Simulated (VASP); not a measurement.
# CeSb: equation of state with PBE

Crystal: CeSb.

```
CELL_PARAMETERS angstrom
0.00000 3.19950 3.19950
3.19950 0.00000 3.19950
3.19950 3.19950 0.00000
ATOMIC_POSITIONS crystal
Ce 0.00000 0.00000 0.00000
Sb 0.50000 0.50000 0.50000
```

* Program: VASP 6.6.1
* Task: equation of state
* Functional: PBE
* Potentials or basis: VASP PAW PBE potentials, release 64 (Ce, Sb)
* Cutoff: 520 eV
* k mesh: 7 × 7 × 7
* Occupations: fermi-dirac, width 0.05 eV
* Spin: collinear spin, ferromagnetic start
* Starting moments: [1.0, 0.0] μB
* Further INCAR settings: ALGO = Normal; EDIFF = 1e-07; NBANDS = 20

* Equilibrium volume: 32.00 Å³/atom (rough: see the caveat)
* Bulk modulus: 48 GPa (rough)

Energy against volume, from the lowest point:
```csv
volume (Å³/atom),energy (meV/atom)
30.787,10.30
31.443,0.00
32.098,4.05
32.753,4.42
33.408,8.73
34.063,16.64
34.718,27.72
```

All runs of the series together: 12 min on 1 thread of Intel(R) Xeon(R) Platinum 8559C (Emerald Rapids), with other jobs on the host.

Caveat: the fit is doubtful: noisy points or a state that changes with volume; the magnetic or orbital state may not be the lowest; without U or exact exchange the f levels are misplaced, which can shift volumes. The state reached can hang on the start; a lower one may exist.
